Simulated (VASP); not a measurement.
# WSe2 (P6_3/mmc) in VASP: single point with PBE

Aim: the single point of WSe2 with PBE.

Everything below comes from runs of VASP 6.6.1. Logs are shortened: lines on timing, memory, paths and dates and some standing lists are left out, and cuts for length are marked.

## 1. The cell of the first run

Symmetry: P6_3/mmc, No. 194, hexagonal system. The conventional cell has a = 3.250 Å, b = 3.250 Å, c = 12.826 Å, α = 90.00°, β = 90.00°, γ = 120.00°. Within 3.3 Å of W (site symmetry -6m2) lie 6 Se at 2.51 Å and 6 W at 3.25 Å. Within 3.4 Å of Se (site symmetry 3m) lie 3 W at 2.51 Å and 7 Se at 3.25 to 3.33 Å.

## 2. Single point, PBE

INCAR

```
SYSTEM = WSe2
ALGO = Normal ; EDIFF = 1E-7
ENCUT = 520 ; GGA = PE
ISIF = 2 ; ISMEAR = 0
LASPH = .True. ; LCHARG = .False.
LREAL = Auto ; LWAVE = .False.
NBANDS = 267 ; NELM = 100
PREC = Accurate ; SIGMA = 0.01
```

KPOINTS

```
Automatic mesh
0
Gamma
  1 1 1
  0.25 0.25 0.25
```

POSCAR

```
WSe2
1.0
    9.7497821442      0.0000000848      0.0000000000
   -4.8748911455      8.4435589758      0.0000000000
    0.0000000000      0.0000000000     12.8261208339
W Se
18 36
Direct
    0.2222222222      0.1111111111      0.7500000000
    0.1111111111      0.2222222222      0.2500000000
    0.2222222222      0.4444444444      0.7500000000
    0.1111111111      0.5555555556      0.2500000000
    0.2222222222      0.7777777778      0.7500000000
    0.1111111111      0.8888888889      0.2500000000
    0.5555555556      0.1111111111      0.7500000000
    0.4444444444      0.2222222222      0.2500000000
    0.5555555556      0.4444444444      0.7500000000
    0.4444444444      0.5555555556      0.2500000000
    0.5555555556      0.7777777778      0.7500000000
    0.4444444444      0.8888888889      0.2500000000
    0.8888888889      0.1111111111      0.7500000000
    0.7777777778      0.2222222222      0.2500000000
    0.8888888889      0.4444444444      0.7500000000
    0.7777777778      0.5555555556      0.2500000000
    0.8888888889      0.7777777778      0.7500000000
    0.7777777778      0.8888888889      0.2500000000
    0.1111111111      0.2222222222      0.8799483383
    0.2222222222      0.1111111111      0.3799483383
    0.1111111111      0.2222222222      0.6200516617
    0.2222222222      0.1111111111      0.1200516617
    0.1111111111      0.5555555556      0.8799483383
    0.2222222222      0.4444444444      0.3799483383
    0.1111111111      0.5555555556      0.6200516617
    0.2222222222      0.4444444444      0.1200516617
    0.1111111111      0.8888888889      0.8799483383
    0.2222222222      0.7777777778      0.3799483383
    0.1111111111      0.8888888889      0.6200516617
    0.2222222222      0.7777777778      0.1200516617
    0.4444444444      0.2222222222      0.8799483383
    0.5555555556      0.1111111111      0.3799483383
    0.4444444444      0.2222222222      0.6200516617
    0.5555555556      0.1111111111      0.1200516617
    0.4444444444      0.5555555556      0.8799483383
    0.5555555556      0.4444444444      0.3799483383
    0.4444444444      0.5555555556      0.6200516617
    0.5555555556      0.4444444444      0.1200516617
    0.4444444444      0.8888888889      0.8799483383
    0.5555555556      0.7777777778      0.3799483383
    0.4444444444      0.8888888889      0.6200516617
    0.5555555556      0.7777777778      0.1200516617
    0.7777777778      0.2222222222      0.8799483383
    0.8888888889      0.1111111111      0.3799483383
    0.7777777778      0.2222222222      0.6200516617
    0.8888888889      0.1111111111      0.1200516617
    0.7777777778      0.5555555556      0.8799483383
    0.8888888889      0.4444444444      0.3799483383
    0.7777777778      0.5555555556      0.6200516617
    0.8888888889      0.4444444444      0.1200516617
    0.7777777778      0.8888888889      0.8799483383
    0.8888888889      0.7777777778      0.3799483383
    0.7777777778      0.8888888889      0.6200516617
    0.8888888889      0.7777777778      0.1200516617
```

Potentials or basis: VASP PAW PBE potentials, release 64 (W_sv, Se).

The run is started by

```
> cat potpaw_PBE.64/W_sv/POTCAR potpaw_PBE.64/Se/POTCAR > POTCAR
> mpirun -np 1 vasp_std > vasp.out
```

OUTCAR:

```text
SYSTEM = WSe2
   EDIFF = 1E-7
   ENCUT = 520
   GGA = PE
   ISIF = 2
   ISMEAR = 0
   LASPH = .True.
   LREAL = Auto
   NELM = 100
   PREC = Accurate

 ion  position               nearest neighbor table
   1  0.222  0.111  0.750-  27 2.51  29 2.51  19 2.51  21 2.51  31 2.51  33 2.51   3 3.25   5 3.25
                            17 3.25  13 3.25   9 3.25   7 3.25
   2  0.111  0.222  0.250-  24 2.51  26 2.51  20 2.51  22 2.51  44 2.51  46 2.51   6 3.25  18 3.25
                             8 3.25  14 3.25  10 3.25   4 3.25
   3  0.222  0.444  0.750-  19 2.51  21 2.51  35 2.51  37 2.51  23 2.51  25 2.51   1 3.25  13 3.25
                            15 3.25   5 3.25  11 3.25   9 3.25
   4  0.111  0.556  0.250-  28 2.51  30 2.51  48 2.51  50 2.51  24 2.51  26 2.51   6 3.25  12 3.25
                            10 3.25  16 3.25  14 3.25   2 3.25
   5  0.222  0.778  0.750-  23 2.51  25 2.51  27 2.51  29 2.51  39 2.51  41 2.51   1 3.25  17 3.25
                             7 3.25  15 3.25   3 3.25  11 3.25
   6  0.111  0.889  0.250-  20 2.51  22 2.51  28 2.51  30 2.51  52 2.51  54 2.51   4 3.25   2 3.25
                             8 3.25  16 3.25  12 3.25  18 3.25
   7  0.556  0.111  0.750-  39 2.51  41 2.51  43 2.51  45 2.51  31 2.51  33 2.51   9 3.25  11 3.25
                            15 3.25  13 3.25   5 3.25   1 3.25
   8  0.444  0.222  0.250-  36 2.51  38 2.51  20 2.51  22 2.51  32 2.51  34 2.51  12 3.25   6 3.25
                             2 3.25  10 3.25  16 3.25  14 3.25
   9  0.556  0.444  0.750-  31 2.51  33 2.51  47 2.51  49 2.51  35 2.51  37 2.51   7 3.25  15 3.25
[... 53 lines left out ...]
  53  0.778  0.889  0.620-  13 2.51  17 2.51  11 2.51
  54  0.889  0.778  0.120-  16 2.51  18 2.51   6 2.51

  LATTYP: Found a hexagonal cell.
 ALAT       =     9.7497821442
 C/A-ratio  =     1.3155289671

  Lattice vectors:

 A1 = (   9.7497821442,   0.0000000848,   0.0000000000)
 A2 = (  -4.8748911455,   8.4435589758,   0.0000000000)
 A3 = (   0.0000000000,   0.0000000000,  12.8261208339)

Analysis of symmetry for initial positions (statically):
=====================================================================
 Subroutine PRICEL returns following result:

  LATTYP: Found a hexagonal cell.
 ALAT       =     3.2499273811
 C/A-ratio  =     3.9465869018

  Lattice vectors:

 A1 = (   3.2499273811,   0.0000000283,   0.0000000000)
 A2 = (  -1.6249637150,   2.8145196583,   0.0000000000)
 A3 = (   0.0000000000,   0.0000000000,  12.8261208339)

   9 primitive cells build up your supercell.

 Routine SETGRP: Setting up the symmetry group for a
 hexagonal supercell.

 Subroutine GETGRP returns: Found 24 space group operations
 (whereof 12 operations were pure point group operations)
 out of a pool of 24 trial point group operations.

The static configuration has the point symmetry D_3d.
 The point group associated with its full space group is D_6h.

Analysis of symmetry for dynamics (positions and initial velocities):
=====================================================================
 Subroutine PRICEL returns following result:

  LATTYP: Found a hexagonal cell.
 ALAT       =     3.2499273811
 C/A-ratio  =     3.9465869018

  Lattice vectors:

 A1 = (   3.2499273811,   0.0000000283,   0.0000000000)
 A2 = (  -1.6249637150,   2.8145196583,   0.0000000000)
 A3 = (   0.0000000000,   0.0000000000,  12.8261208339)

   9 primitive cells build up your supercell.

 Routine SETGRP: Setting up the symmetry group for a
 hexagonal supercell.

 Subroutine GETGRP returns: Found 24 space group operations
 (whereof 12 operations were pure point group operations)
 out of a pool of 24 trial point group operations.

The dynamic configuration has the point symmetry D_3d.
 The point group associated with its full space group is D_6h.

 Subroutine INISYM returns: Found 24 space group operations
 (whereof 12 operations are pure point group operations),
 and found     9 'primitive' translations

----------------------------------------------------------------------------------------

                                     Primitive cell

  volume of cell :     117.3203

  direct lattice vectors                    reciprocal lattice vectors
     3.249927381  0.000000028  0.000000000     0.307699181  0.177650209  0.000000000
    -1.624963715  2.814519658  0.000000000    -0.000000003  0.355300412  0.000000000
     0.000000000  0.000000000 12.826120834     0.000000000  0.000000000  0.077965896

  length of vectors
     3.249927381  3.249927381 12.826120834     0.355300412  0.355300412  0.077965896

  position of ions in fractional coordinates (direct lattice)
     0.666666667  0.333333333  0.750000000
     0.333333333  0.666666667  0.250000000
     0.333333333  0.666666667  0.879948338
     0.666666667  0.333333333  0.379948338
     0.333333333  0.666666667  0.620051662
     0.666666667  0.333333333  0.120051662

  ion indices of the primitive-cell ions
   primitive index   ion index
                 1           1
                 2           2
                 3          19
                 4          20
                 5          21
                 6          22

----------------------------------------------------------------------------------------

 KPOINTS: Automatic mesh

Automatic generation of k-mesh.
 Grid dimensions read from file:
 generate k-points for:    1    1    1

 Generating k-lattice:

  Cartesian coordinates                     Fractional coordinates (reciprocal lattice)
     0.102566394  0.059216736  0.000000000     1.000000000  0.000000000  0.000000000
    -0.000000001  0.118433471  0.000000000     0.000000000  1.000000000  0.000000000
     0.000000000  0.000000000  0.077965896     0.000000000  0.000000000  1.000000000

  Length of vectors
     0.118433471  0.118433471  0.077965896

  Shift w.r.t. Gamma in fractional coordinates (k-lattice)
     0.250000000  0.250000000  0.250000000

 Subroutine IBZKPT returns following result:
 ===========================================

 Found      1 irreducible k-points:

 Following reciprocal coordinates:
            Coordinates               Weight
  0.250000  0.250000  0.250000     12.000000
   k-points           NKPTS =      1   k-points in BZ     NKDIM =      1   number of bands    NBANDS=    267
   number of dos      NEDOS =    301   number of ions     NIONS =     54
   total plane-waves  NPLWV = 614400
   dimension x,y,z NGX =    80 NGY =   80 NGZ =   96
   dimension x,y,z NGXF=   160 NGYF=  160 NGZF=  192
   ions per type =              18  36
   NGX,Y,Z   is equivalent  to a cutoff of  13.64, 13.64, 12.44 a.u.
   NGXF,Y,Z  is equivalent  to a cutoff of  27.28, 27.28, 24.89 a.u.
 SYSTEM =  WSe2
   PREC   = accura    normal or accurate (medium, high low for compatibility)
   ISTART =      0    job   : 0-new  1-cont  2-samecut
   ICHARG =      2    charge: 1-file 2-atom 10-const
   ISPIN  =      1    spin polarized calculation?
   LNONCOLLINEAR =      F non collinear calculations
   LSORBIT =      F    spin-orbit coupling
   LASPH  =      T    aspherical Exc in radial PAW
   ENCUT  =  520.0 eV  38.22 Ry    6.18 a.u.  18.13 18.13 23.85*2*pi/ulx,y,z
   NELM   =    100;   NELMIN=  2; NELMDL= -5     # of ELM steps
   EDIFF  = 0.1E-06   stopping-criterion for ELM
   LREAL  =      T    real-space projection
   EDIFFG = 0.1E-05   stopping-criterion for IOM
   NSW    =      0    number of steps for IOM
   IBRION =     -1    ionic relax: 0-MD 1-quasi-New 2-CG
   NFREE  =      0    steps in history (QN), initial steepest desc. (CG)
   ISIF   =      2    stress and relaxation
   ISYM   =      2    0-nonsym 1-usesym 2-fastsym
   POTIM  = 0.5000    time-step for ionic-motion
   TEBEG  =    0.0;   TEEND  =   0.0 temperature during run
   PSTRESS=    0.0 pullay stress
   NELECT =     468.0000    total number of electrons
   NUPDOWN=      -1.0000    fix difference up-down
   EMIN   =  10.00;   EMAX   =-10.00  energy-range for DOS
   EFERMI =   0.00;   METHOD = LEGACY
   ISMEAR =     0;   SIGMA  =   0.01  broadening in eV -4-tet -1-fermi 0-gaus
   EFERMI_NEDOS =   21; number of points for ismear=-14 and -15
   IALGO  =     38    algorithm
   IMIX   =      4    mixing-type and parameters
     AMIX     =   0.40;   BMIX     =  1.00
     AMIX_MAG =   1.60;   BMIX_MAG =  1.00
  volume/ion in A,a.u.               =      19.55       131.95
  Fermi-wavevector in a.u.,A,eV,Ry     =   1.248202  2.358760 21.197987  1.558008
  Thomas-Fermi vector in A             =   2.382299
   LORBIT       =      0    0 simple, 1 ext, 2 COOP (PROOUT), +10 PAW based schemes
   GGA     = PE    functional components
   LHFCALC =     F    Hartree Fock is set to
   AEXX    =    0.0000 exact exchange contribution
   IVDW    =     0    specifies the selected vdW correction
   LEPSILON=     F    determine dielectric tensor
   LRPA    =     F    only Hartree local field effects (RPA)
 non-spin polarized calculation
 Gauss-broadening in eV      SIGMA  =   0.01
  energy-cutoff  :      520.00
  volume of cell :     1055.88
 maximum number of plane-waves:     28445
 NGX is ok and might be reduce to    72
   NGX = 37   NGY = 37   NGZ = 47

 number of electron     467.9999942 magnetization

 Free energy of the ion-electron system (eV)
  ---------------------------------------------------
  ext. energy  EPLUGINS =         0.00000000
  ---------------------------------------------------
  free energy    TOTEN  =      -387.04389361 eV

  energy without entropy =     -387.04389361  energy(sigma->0) =     -387.04389361

 E-fermi :   6.3559     XC(G=0): -10.9437

 val. band max:        6.1324046324   @ k =   0.2500   0.2500   0.2500
 cond. band min:       7.8438037151   @ k =   0.2500   0.2500   0.2500
 fundamental gap:      1.7113990827
 Fermi energy:         6.3559323188

 k-point     1 :       0.2500    0.2500    0.2500
  band No.  band energies     occupation
      1     -67.6490      2.00000
      2     -67.6490      2.00000
      3     -67.6463      2.00000
      4     -67.6463      2.00000
      5     -67.6463      2.00000
      6     -67.6463      2.00000
[... 238 lines left out ...]
    245       8.6241      0.00000
    246       8.6490      0.00000
 [bands above 246 left out]

------------------------ aborting loop because EDIFF is reached ----------------------------------------

  FORCE on cell =-STRESS in cart. coord.  units (eV):
  Direction    XX          YY          ZZ          XY          YZ          ZX
  --------------------------------------------------------------------------------------
  -------------------------------------------------------------------------------------
  Total       52.6894385     52.6894385     63.7646408      0.0000000     -0.0000000      0.0000000
  in kB       79.9499821     79.9499821     96.7552898      0.0000000     -0.0000000      0.0000000
  external PRESSURE =      85.5517514 kB  Pullay stress =       0.0000000 kB

 VOLUME and BASIS-vectors are now :
 -----------------------------------------------------------------------------
  energy-cutoff  :      520.00
  volume of cell :     1055.88
      direct lattice vectors                 reciprocal lattice vectors
     9.749782144  0.000000085  0.000000000     0.102566394  0.059216736  0.000000000
    -4.874891146  8.443558976  0.000000000    -0.000000001  0.118433471  0.000000000
     0.000000000  0.000000000 12.826120834     0.000000000  0.000000000  0.077965896

 POSITION                                       TOTAL-FORCE (eV/Angst)
 -----------------------------------------------------------------------------------
      1.62496      0.93817      9.61959         0.000000      0.000000      0.000000
     -0.00000      1.87635      3.20653        -0.000000     -0.000000      0.000000
     -0.00000      3.75269      9.61959         0.000000      0.000000      0.000000
     -1.62496      4.69087      3.20653        -0.000000     -0.000000      0.000000
     -1.62496      6.56721      9.61959         0.000000      0.000000      0.000000
     -3.24993      7.50539      3.20653        -0.000000     -0.000000      0.000000
[... 46 lines left out ...]
      3.24993      7.50539      7.95286         0.000000     -0.000000     -0.715072
      4.87489      6.56721      1.53980        -0.000000      0.000000     -0.715072
 -----------------------------------------------------------------------------------
    total drift:                               -0.000000      0.000000      0.000000

  FREE ENERGIE OF THE ION-ELECTRON SYSTEM (eV)
  ---------------------------------------------------
  free  energy   TOTEN  =      -387.0438936083 eV

  energy  without entropy=     -387.0438936083  energy(sigma->0) =     -387.04389361
```

It took 32 min on 1 thread of AMD EPYC 7R43 (Zen 3), shared host; peak memory 1.3 GiB.

Results:

- Free energy: -387.0439 eV
- Pressure: 8.6 GPa
- Largest force: 0.715 eV/Å
- Band gap on the k mesh: 1.71 eV

Forces on the atoms (eV/Å):
```
W    0.000  0.000  0.000
W    0.000  0.000  0.000
W    0.000  0.000  0.000
W    0.000  0.000  0.000
W    0.000  0.000  0.000
W    0.000  0.000  0.000
W    0.000  0.000  0.000
W    0.000  0.000  0.000
W    0.000  0.000  0.000
W    0.000  0.000  0.000
W    0.000  0.000  0.000
W    0.000  0.000  0.000
W    0.000  0.000  0.000
W    0.000  0.000  0.000
W    0.000  0.000  0.000
W    0.000  0.000  0.000
W    0.000  0.000  0.000
W    0.000  0.000  0.000
Se   0.000  0.000  0.715
Se   0.000  0.000  0.715
Se   0.000  0.000 -0.715
Se   0.000  0.000 -0.715
Se   0.000  0.000  0.715
Se   0.000  0.000  0.715
Se   0.000  0.000 -0.715
Se   0.000  0.000 -0.715
Se   0.000  0.000  0.715
Se   0.000  0.000  0.715
Se   0.000  0.000 -0.715
Se   0.000  0.000 -0.715
Se   0.000  0.000  0.715
Se   0.000  0.000  0.715
Se   0.000  0.000 -0.715
Se   0.000  0.000 -0.715
Se   0.000  0.000  0.715
Se   0.000  0.000  0.715
Se   0.000  0.000 -0.715
Se   0.000  0.000 -0.715
Se   0.000  0.000  0.715
Se   0.000  0.000  0.715
Se   0.000  0.000 -0.715
Se   0.000  0.000 -0.715
Se   0.000  0.000  0.715
Se   0.000  0.000  0.715
Se   0.000  0.000 -0.715
Se   0.000  0.000 -0.715
Se   0.000  0.000  0.715
Se   0.000  0.000  0.715
Se   0.000  0.000 -0.715
Se   0.000  0.000 -0.715
Se   0.000  0.000  0.715
Se   0.000  0.000  0.715
Se   0.000  0.000 -0.715
Se   0.000  0.000 -0.715
```

Caveat: the k points lie up to 0.74 Å⁻¹ apart; spin-orbit coupling is left out, which moves the levels of the heavy elements; a shifted mesh leaves out Γ, where band edges can lie; this functional lacks dispersion, which binds the layers, so the pressure and a relaxed spacing across them are unreliable.
